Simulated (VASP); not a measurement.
# NaP2H5O6 (Cc) in VASP: electric field gradients with r2SCAN

Aim: the electric field gradients of NaP2H5O6 with r2SCAN.

Program: VASP 6.6.1. These are calculated values, not measurements. Logs are shortened: lines on timing, memory, paths and dates and some standing lists are left out, and cuts for length are marked.

## (1) The cell of the first run

It takes space group Cc (No. 9, monoclinic). The conventional cell has a = 10.466 Å, b = 5.966 Å, c = 9.889 Å, α = 90.00°, β = 90.85°, γ = 90.00°. Within 3.8 Å of Na (site symmetry 1) lie 6 O at 2.45 to 2.61 Å and 12 H at 3.02 to 3.62 Å and 6 P at 3.46 to 3.73 Å. Within 1.9 Å of H (site symmetry 1) lie 1 P at 1.40 Å. Within 1.9 Å of H (site symmetry 1) lie 1 P at 1.40 Å. Within 1.5 Å of H (site symmetry 1) lie 2 O at 1.08 to 1.41 Å. H (site symmetry 1) has 2 O at 1.07 to 1.43 Å within 1.5 Å. H (site symmetry 1) has 1 O at 1.03 Å within 1.4 Å. Within 1.9 Å of P (site symmetry 1) lie 1 H at 1.40 Å and 3 O at 1.51 to 1.57 Å. Within 1.9 Å of P (site symmetry 1) lie 1 H at 1.40 Å and 3 O at 1.52 to 1.60 Å.

## (2) Electric field gradients, r2SCAN

POSCAR reads:

```
NaP2H5O6
1.0
    5.2331620459     -2.9832157902      0.0000000000
    5.2331620459      2.9832157902      0.0000000000
   -0.1458776384      0.0000000000      9.8878031046
Na H P O
2 10 4 12
Direct
    0.0150880000      0.9798760000      0.5098160000
    0.9798760000      0.0150880000      0.0098160000
    0.3319130000      0.3362170000      0.0440660000
    0.3362170000      0.3319130000      0.5440660000
    0.6711940000      0.6658670000      0.9592790000
    0.6658670000      0.6711940000      0.4592790000
    0.3310680000      0.0215860000      0.7684150000
    0.0240980000      0.6494380000      0.7700900000
    0.6494380000      0.0240980000      0.2700900000
    0.0215860000      0.3310680000      0.2684150000
    0.3594150000      0.6739850000      0.2240630000
    0.6739850000      0.3594150000      0.7240630000
    0.3432500000      0.3315090000      0.9029380000
    0.3315090000      0.3432500000      0.4029380000
    0.6788480000      0.6678670000      0.1010030000
    0.6678670000      0.6788480000      0.6010030000
    0.2613440000      0.1312170000      0.8609580000
    0.1256560000      0.6120330000      0.8640340000
    0.6089830000      0.2634920000      0.8566400000
    0.6120330000      0.1256560000      0.3640340000
    0.1312170000      0.2613440000      0.3609580000
    0.2634920000      0.6089830000      0.3566400000
    0.7284790000      0.8819020000      0.1458990000
    0.8760360000      0.3960570000      0.1480200000
    0.3917760000      0.7377650000      0.1347690000
    0.3960570000      0.8760360000      0.6480200000
    0.8819020000      0.7284790000      0.6458990000
    0.7377650000      0.3917760000      0.6347690000
```

INCAR.step1 reads:

```
SYSTEM = NaP2H5O6
PREC     = Accurate       ! precision mode
ENCUT    = 520            ! plane-wave cutoff, eV
ISMEAR   = -1             ! smearing method
SIGMA    = 0.02           ! smearing width, eV
LREAL    = Auto         
LASPH    = .True.         ! aspherical terms in the spheres
NELM     = 100            ! most SCF steps
NBANDS   = 78             ! bands
GGA      = PE             ! functional
ALGO     = Normal         ! electronic algorithm
EDIFF    = 1E-4           ! SCF threshold, eV
LWAVE    = .True.         ! write WAVECAR
LCHARG   = .False.        ! write CHGCAR
```

INCAR.step2 reads:

```
SYSTEM = NaP2H5O6
PREC     = Accurate       ! precision mode
ENCUT    = 520            ! plane-wave cutoff, eV
EDIFF    = 1E-8           ! SCF threshold, eV
ISMEAR   = -1             ! smearing method
SIGMA    = 0.02           ! smearing width, eV
LREAL    = Auto         
LASPH    = .True.         ! aspherical terms in the spheres
NELM     = 100            ! most SCF steps
ALGO     = Normal         ! electronic algorithm
ISIF     = 2              ! what is computed and relaxed
LWAVE    = .False.        ! write WAVECAR
LCHARG   = .False.        ! write CHGCAR
METAGGA  = R2SCAN         ! meta-GGA
LMIXTAU  = .True.       
LEFG     = .True.       
NBANDS   = 78             ! bands
ISTART   = 1
```

KPOINTS reads:

```
Automatic mesh
0
Gamma
  4 4 2
  0 0 0
```

Potentials or basis: VASP PAW PBE potentials, release 64 (Na_pv, H, P, O).

Launch:

```bash
$ cat potpaw_PBE.64/Na_pv/POTCAR potpaw_PBE.64/H/POTCAR potpaw_PBE.64/P/POTCAR potpaw_PBE.64/O/POTCAR > POTCAR
$ cp INCAR.step1 INCAR
$ mpirun -np 1 vasp_std > vasp.out
$ cp INCAR.step2 INCAR
$ mpirun -np 1 vasp_std > vasp.out
```

OUTCAR:

```text
SYSTEM = NaP2H5O6
   PREC = Accurate
   ENCUT = 520
   EDIFF = 1E-8
   ISMEAR = -1
   LREAL = Auto
   LASPH = .True.
   NELM = 100
   ISIF = 2
   METAGGA = R2SCAN
   ISTART = 1

 ion  position               nearest neighbor table
   1  0.015  0.980  0.510-
   2  0.980  0.015  0.010-
   3  0.332  0.336  0.044-  13 1.40
   4  0.336  0.332  0.544-  14 1.40
   5  0.671  0.666  0.959-  15 1.40
   6  0.666  0.671  0.459-  16 1.40
   7  0.331  0.022  0.768-  17 1.08  26 1.41
   8  0.024  0.649  0.770-  18 1.07
   9  0.649  0.024  0.270-  20 1.07
  10  0.022  0.331  0.268-  21 1.08  24 1.41
  11  0.359  0.674  0.224-  25 1.03
  12  0.674  0.359  0.724-  28 1.03
  13  0.343  0.332  0.903-   3 1.40  19 1.51  17 1.57  18 1.57
  14  0.332  0.343  0.403-   4 1.40  22 1.51  21 1.57  20 1.57
  15  0.679  0.668  0.101-   5 1.40  23 1.52  24 1.53  25 1.60
  16  0.668  0.679  0.601-   6 1.40  27 1.52  26 1.53  28 1.60
  17  0.261  0.131  0.861-   7 1.08  13 1.57
  18  0.126  0.612  0.864-   8 1.07  13 1.57
  19  0.609  0.263  0.857-  13 1.51
  20  0.612  0.126  0.364-   9 1.07  14 1.57
  21  0.131  0.261  0.361-  10 1.08  14 1.57
  22  0.263  0.609  0.357-  14 1.51
  23  0.728  0.882  0.146-  15 1.52
  24  0.876  0.396  0.148-  10 1.41  15 1.53
  25  0.392  0.738  0.135-  11 1.03  15 1.60
  26  0.396  0.876  0.648-   7 1.41  16 1.53
  27  0.882  0.728  0.646-  16 1.52
  28  0.738  0.392  0.635-  12 1.03  16 1.60

  LATTYP: Found a base centered monoclinic cell.
 ALAT       =    10.4663240918
 B/A-ratio  =     0.5700598919
 C/A-ratio  =     0.9448282938
 COS(beta)  =    -0.0147516859

  Lattice vectors:

 A1 = (   5.2331620459,  -2.9832157902,   0.0000000000)
 A2 = (   5.2331620459,   2.9832157902,   0.0000000000)
 A3 = (  -0.1458776384,   0.0000000000,   9.8878031046)

Analysis of symmetry for initial positions (statically):
=====================================================================
 Subroutine PRICEL returns:
 Original cell was already a primitive cell.

 Routine SETGRP: Setting up the symmetry group for a
 base centered monoclinic supercell.

 Subroutine GETGRP returns: Found  2 space group operations
 (whereof  1 operations were pure point group operations)
 out of a pool of  4 trial point group operations.

The static configuration has the point symmetry C_1 .
 The point group associated with its full space group is C_1h.

Analysis of symmetry for dynamics (positions and initial velocities):
=====================================================================
 Subroutine PRICEL returns:
 Original cell was already a primitive cell.

 Routine SETGRP: Setting up the symmetry group for a
 base centered monoclinic supercell.

 Subroutine GETGRP returns: Found  2 space group operations
 (whereof  1 operations were pure point group operations)
 out of a pool of  4 trial point group operations.

The dynamic configuration has the point symmetry C_1 .
 The point group associated with its full space group is C_1h.

 Subroutine INISYM returns: Found  2 space group operations
 (whereof  1 operations are pure point group operations),
 and found     1 'primitive' translations

----------------------------------------------------------------------------------------

                                     Primitive cell

  volume of cell :     308.7299

  direct lattice vectors                    reciprocal lattice vectors
     5.233162046 -2.983215790  0.000000000     0.095544528 -0.167604369  0.001409596
     5.233162046  2.983215790  0.000000000     0.095544528  0.167604369  0.001409596
    -0.145877638  0.000000000  9.887803105     0.000000000  0.000000000  0.101134700

  length of vectors
     6.023749783  6.023749783  9.888879134     0.192929957  0.192929957  0.101134700
[... 122 lines left out ...]
   EDIFF  = 0.1E-07   stopping-criterion for ELM
   LREAL  =      T    real-space projection
   EDIFFG = 0.1E-06   stopping-criterion for IOM
   NSW    =      0    number of steps for IOM
   IBRION =     -1    ionic relax: 0-MD 1-quasi-New 2-CG
   NFREE  =      0    steps in history (QN), initial steepest desc. (CG)
   ISIF   =      2    stress and relaxation
   ISYM   =      2    0-nonsym 1-usesym 2-fastsym
   POTIM  = 0.5000    time-step for ionic-motion
   TEBEG  =    0.0;   TEEND  =   0.0 temperature during run
   PSTRESS=    0.0 pullay stress
   NELECT =     116.0000    total number of electrons
   NUPDOWN=      -1.0000    fix difference up-down
   EMIN   =  10.00;   EMAX   =-10.00  energy-range for DOS
   EFERMI =   0.00;   METHOD = LEGACY
   ISMEAR =    -1;   SIGMA  =   0.02  broadening in eV -4-tet -1-fermi 0-gaus
   EFERMI_NEDOS =   21; number of points for ismear=-14 and -15
   IALGO  =     38    algorithm
   IMIX   =      4    mixing-type and parameters
     AMIX     =   0.40;   BMIX     =  1.00
     AMIX_MAG =   1.60;   BMIX_MAG =  1.00
  volume/ion in A,a.u.               =      11.03        74.41
  Fermi-wavevector in a.u.,A,eV,Ry     =   1.181321  2.232373 18.987194  1.395519
  Thomas-Fermi vector in A             =   2.317597
   LORBIT       =      0    0 simple, 1 ext, 2 COOP (PROOUT), +10 PAW based schemes
   METAGGA = R2SCAN    functional components
   LHFCALC =     F    Hartree Fock is set to
   AEXX    =    0.0000 exact exchange contribution
   IVDW    =     0    specifies the selected vdW correction
   LEPSILON=     F    determine dielectric tensor
   LRPA    =     F    only Hartree local field effects (RPA)
 non-spin polarized calculation
  energy-cutoff  :      520.00
  volume of cell :      308.73
 maximum number of plane-waves:      8333
 NGX is ok and might be reduce to    48
   NGX = 23   NGY = 23   NGZ = 37

 number of electron     116.0000009 magnetization

 Free energy of the ion-electron system (eV)
  ---------------------------------------------------
  ext. energy  EPLUGINS =         0.00000000
  ---------------------------------------------------
  free energy    TOTEN  =      -193.29578842 eV

  energy without entropy =     -193.29578842  energy(sigma->0) =     -193.29578842

 E-fermi :  -0.6585     XC(G=0):  -8.9299

 val. band max:       -1.1003886504   @ k =   0.0000   0.0000   0.0000
 cond. band min:       5.5829824946   @ k =   0.0000   0.0000   0.0000
 fundamental gap:      6.6833711450
 Fermi energy:        -0.6585198916

 k-point     1 :       0.0000    0.0000    0.0000
  band No.  band energies     occupation
      1     -22.2949      2.00000
      2     -22.2402      2.00000
      3     -22.2098      2.00000
      4     -22.2082      2.00000
      5     -22.2034      2.00000
      6     -22.1995      2.00000
[... 1011 lines left out ...]
     69       8.5908      0.00000
     70       8.5908      0.00000
 [bands above 70 left out]

------------------------ aborting loop because EDIFF is reached ----------------------------------------

  FORCE on cell =-STRESS in cart. coord.  units (eV):
  Direction    XX          YY          ZZ          XY          YZ          ZX
  --------------------------------------------------------------------------------------
  -------------------------------------------------------------------------------------
  Total       -9.4374541     -8.6846998     -7.9253690      0.0000000      0.0000000      0.2947110
  in kB      -48.9763906    -45.0699148    -41.1293093      0.0000000      0.0000000      1.5294252
  external PRESSURE =     -45.0585383 kB  Pullay stress =       0.0000000 kB

 VOLUME and BASIS-vectors are now :
 -----------------------------------------------------------------------------
  energy-cutoff  :      520.00
  volume of cell :      308.73
      direct lattice vectors                 reciprocal lattice vectors
     5.233162046 -2.983215790  0.000000000     0.095544528 -0.167604369  0.001409596
     5.233162046  2.983215790  0.000000000     0.095544528  0.167604369  0.001409596
    -0.145877638  0.000000000  9.887803105     0.000000000  0.000000000  0.101134700

 POSITION                                       TOTAL-FORCE (eV/Angst)
 -----------------------------------------------------------------------------------
      5.13244      2.87817      5.04096         0.022668      0.010600     -0.018028
      5.20538     -2.87817      0.09706         0.022668     -0.010600     -0.018028
      3.49000      0.01284      0.43572        -0.000095      0.000890     -0.263612
      3.41707     -0.01284      5.37962        -0.000095     -0.000890     -0.263612
      6.85712     -0.01589      9.48516         0.006706      0.009639      0.272973
      6.93006      0.01589      4.54126         0.006706     -0.009639      0.272973
[... 20 lines left out ...]
      8.33316     -0.45769      6.38652        -0.512294      0.126203     -0.156478
      5.81847     -1.03216      6.27647         0.238527      0.369532      0.231093
 -----------------------------------------------------------------------------------
    total drift:                               -0.002953     -0.000000      0.029577

  FREE ENERGIE OF THE ION-ELECTRON SYSTEM (eV)
  ---------------------------------------------------
  free  energy   TOTEN  =      -193.2957884231 eV

  energy  without entropy=     -193.2957884231  energy(sigma->0) =     -193.29578842

 Electric field gradients (V/A^2)
---------------------------------------------------------------------
 ion       V_xx      V_yy      V_zz      V_xy      V_xz      V_yz
---------------------------------------------------------------------
   1      -0.286    -1.125     1.411     0.137    -1.255    -0.689
   2      -0.286    -1.125     1.411    -0.137    -1.255     0.689
   3      -8.306    -8.383    16.689     0.074    -0.782     0.773
   4      -8.306    -8.383    16.689    -0.074    -0.782    -0.773
   5      -8.310    -8.207    16.517    -0.130     0.316    -0.206
   6      -8.310    -8.207    16.517     0.130     0.316     0.206
[... 20 lines left out ...]
  27      52.279   -38.167   -14.113   -41.166    28.528   -27.152
  28      13.075   -30.662    17.588    71.006   -77.399     0.176
---------------------------------------------------------------------

 Electric field gradients after diagonalization (V/A^2)
 (convention: |V_zz| > |V_xx| > |V_yy|)
----------------------------------------------------------------------
 ion       V_xx      V_yy      V_zz     asymmetry (V_yy - V_xx)/ V_zz
----------------------------------------------------------------------
   1      -1.357    -0.856     2.213       0.226
   2      -1.357    -0.856     2.213       0.226
   3      -8.474    -8.263    16.737       0.013
   4      -8.474    -8.263    16.737       0.013
   5      -8.399    -8.124    16.523       0.017
   6      -8.399    -8.124    16.523       0.017
[... 20 lines left out ...]
  27     -60.376   -21.833    82.209       0.469
  28    -104.496    -7.360   111.855       0.868
----------------------------------------------------------------------

           NMR quadrupolar parameters

 Cq : quadrupolar parameter    Cq=e*Q*V_zz/h
 eta: asymmetry parameters     (V_yy - V_xx)/ V_zz
 Q  : nuclear electric quadrupole moment in mb (millibarn)
----------------------------------------------------------------------
 ion       Cq(MHz)       eta       Q (mb)
----------------------------------------------------------------------
   1       0.005       0.226       1.000
   2       0.005       0.226       1.000
   3       0.040       0.013       1.000
   4       0.040       0.013       1.000
   5       0.040       0.017       1.000
   6       0.040       0.017       1.000
[... 20 lines left out ...]
  27       0.199       0.469       1.000
  28       0.270       0.868       1.000
----------------------------------------------------------------------
```

It took 32 min on 1 thread of Intel Xeon Platinum 8488C (Sapphire Rapids), shared host; peak memory 0.61 GiB.

Results:

| Item | Value |
| --- | --- |
| Free energy | -193.2958 eV |
| Pressure | -4.5 GPa |
| Largest force | 0.615 eV/Å |
| Band gap on the k mesh | 6.68 eV |
| Largest electric field gradient by atom | Na +2.2; H +16.7, +16.5, +11.9, +13.5, +21.3 (each value once); P -40.4, +44.8 (each value once); O +104.2, +105.5, +78.8, +82.2, +83.7, +111.9 (each value once) V/Å² |

Forces in eV/Å, atoms in the order of the input:
```
Na   0.023  0.011 -0.018
Na   0.023 -0.011 -0.018
H    0.000  0.001 -0.264
H    0.000 -0.001 -0.264
H    0.007  0.010  0.273
H    0.007 -0.010  0.273
H    0.030  0.137  0.220
H    0.130 -0.042  0.208
H    0.130  0.042  0.208
H    0.030 -0.137  0.220
H    0.139  0.105 -0.229
H    0.139 -0.105 -0.229
P    0.090 -0.032 -0.130
P    0.090  0.032 -0.130
P   -0.041  0.007  0.094
P   -0.041 -0.007  0.094
O    0.452  0.043 -0.139
O   -0.242 -0.362 -0.112
O   -0.429  0.411  0.159
O   -0.242  0.362 -0.112
O    0.452 -0.043 -0.139
O   -0.429 -0.411  0.159
O   -0.512 -0.126 -0.156
O    0.118  0.518 -0.136
O    0.239 -0.370  0.231
O    0.118 -0.518 -0.136
O   -0.512  0.126 -0.156
O    0.239  0.370  0.231
```

Levels at points of the mesh, in eV from the valence-band top:
```csv
k point,band 56,band 57,band 58,band 59,band 60,band 61
"(0.00, 0.00, 0.00)",-0.32,-0.11,0.00,6.68,6.79,8.22
"(0.50, 0.00, 0.00)",-0.34,-0.16,-0.14,7.43,7.72,7.87
"(0.50, 0.50, 0.00)",-0.39,-0.17,-0.15,7.46,7.70,7.86
"(0.00, 0.00, 0.50)",-0.36,-0.11,-0.11,6.75,6.75,8.37
"(0.50, 0.00, 0.50)",-0.38,-0.18,-0.13,7.52,7.58,7.92
"(0.50, 0.50, 0.50)",-0.41,-0.16,-0.16,7.56,7.56,7.99
```

Electric field gradients, principal values (V/Å²):
```
atom    least    middle  greatest (by size)
1 Na   -0.856    -1.357               2.213
2 Na   -0.856    -1.357               2.213
 3 H   -8.263    -8.474              16.737
 4 H   -8.263    -8.474              16.737
 5 H   -8.124    -8.399              16.523
 6 H   -8.124    -8.399              16.523
 7 H   -5.102    -6.797              11.899
 8 H   -5.885    -7.569              13.454
 9 H   -5.885    -7.569              13.454
10 H   -5.102    -6.797              11.899
11 H   -9.479   -11.826              21.306
12 H   -9.479   -11.826              21.306
13 P    0.543    39.819             -40.362
14 P    0.543    39.819             -40.362
15 P  -17.188   -27.598              44.786
16 P  -17.188   -27.598              44.786
17 O  -13.284   -90.873             104.157
18 O  -10.748   -94.744             105.492
19 O  -24.890   -53.920              78.810
20 O  -10.748   -94.744             105.492
21 O  -13.284   -90.873             104.157
22 O  -24.890   -53.920              78.810
23 O  -21.833   -60.376              82.209
24 O  -24.852   -58.815              83.666
25 O   -7.360  -104.496             111.855
26 O  -24.852   -58.815              83.666
27 O  -21.833   -60.376              82.209
28 O   -7.360  -104.496             111.855
```

Caveat: the cell stands under tension; without QUAD_EFG the Cq values of the log hold for a quadrupole moment of 1 mb, not for the nuclei; the PAW data sets were made with another functional, which shifts forces and pressure a little. A k mesh can miss the band edges.
